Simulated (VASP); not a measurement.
ZrSeS:

```
Zr Se S
1.0
     3.75002    0.00000    0.00000
    -1.87501    3.24762    0.00000
     0.00000    0.00000    6.23482
Zr Se S
1 1 1
Cartesian
  1.8750 1.0825 0.0780
  0.0000 2.1651 4.6972
  0.0000 0.0000 1.4596
```

The cell comes from a database or a generator and needn't be the stable form of this composition.

- Program: VASP 6.6.1
- Task: relaxation of cell and atoms
- Functional: PBE
- Dispersion: D3(BJ)
- Potentials or basis: VASP PAW PBE potentials, release 64 (Zr_sv, Se, S)
- Cutoff: 600 eV
- k mesh: 9 × 9 × 6
- Occupations: gaussian, width 0.02 eV
- Spin: no spin polarisation

At the start: pressure -1.8 GPa; volume 25.31 Å³/atom.

Where does the relaxation end?

Over 16 steps the energy falls by 16.3 meV/atom and the volume is 23.11 Å³/atom (-8.7 %); space group P3m1 (No. 156, to 0.05 Å).

The path:
```
step  energy change (eV)  largest force (eV/Å)  pressure (GPa)  volume (Å³)
   1              0.0000                0.1637           -1.77        75.93
   2             -0.0085                0.4888            1.50        72.90
   3             -0.0127                0.3624            0.25        73.98
   4             -0.0214                0.2389            0.02        73.49
   5             -0.0244                0.1642           -0.23        72.98
   6             -0.0320                0.0619           -0.20        72.20
   7             -0.0404                0.3574            0.05        69.94
   8             -0.0449                0.2703            0.06        69.39
   9             -0.0465                0.1177            0.14        68.32
  10             -0.0471                0.1627            0.12        68.69
  11             -0.0483                0.0817            0.05        68.93
  12             -0.0485                0.0976           -0.11        69.42
  13             -0.0488                0.0467           -0.05        69.21
  14             -0.0489                0.0160            0.08        69.20
  15             -0.0489                0.0146            0.10        69.19
  16             -0.0490                0.0031           -0.02        69.32
```

Final structure:
```
Zr Se S
1.0
     3.68752    0.00000    0.00000
    -1.84376    3.19349    0.00000
     0.00000    0.00000    5.88618
Zr Se S
1 1 1
Direct
  0.66667 0.33333 0.01364
  0.33333 0.66667 0.73372
  0.00000 0.00000 0.25264
```

Run time: the PBE+D3(BJ) cell relaxation behind this (3 atoms in its input) took 10 min (wall time) on one MPI rank of Intel Xeon Platinum 8488C (Sapphire Rapids). Launch command: `mpirun -np 1 vasp_std > vasp.out`. The host was shared, so the time is rough.
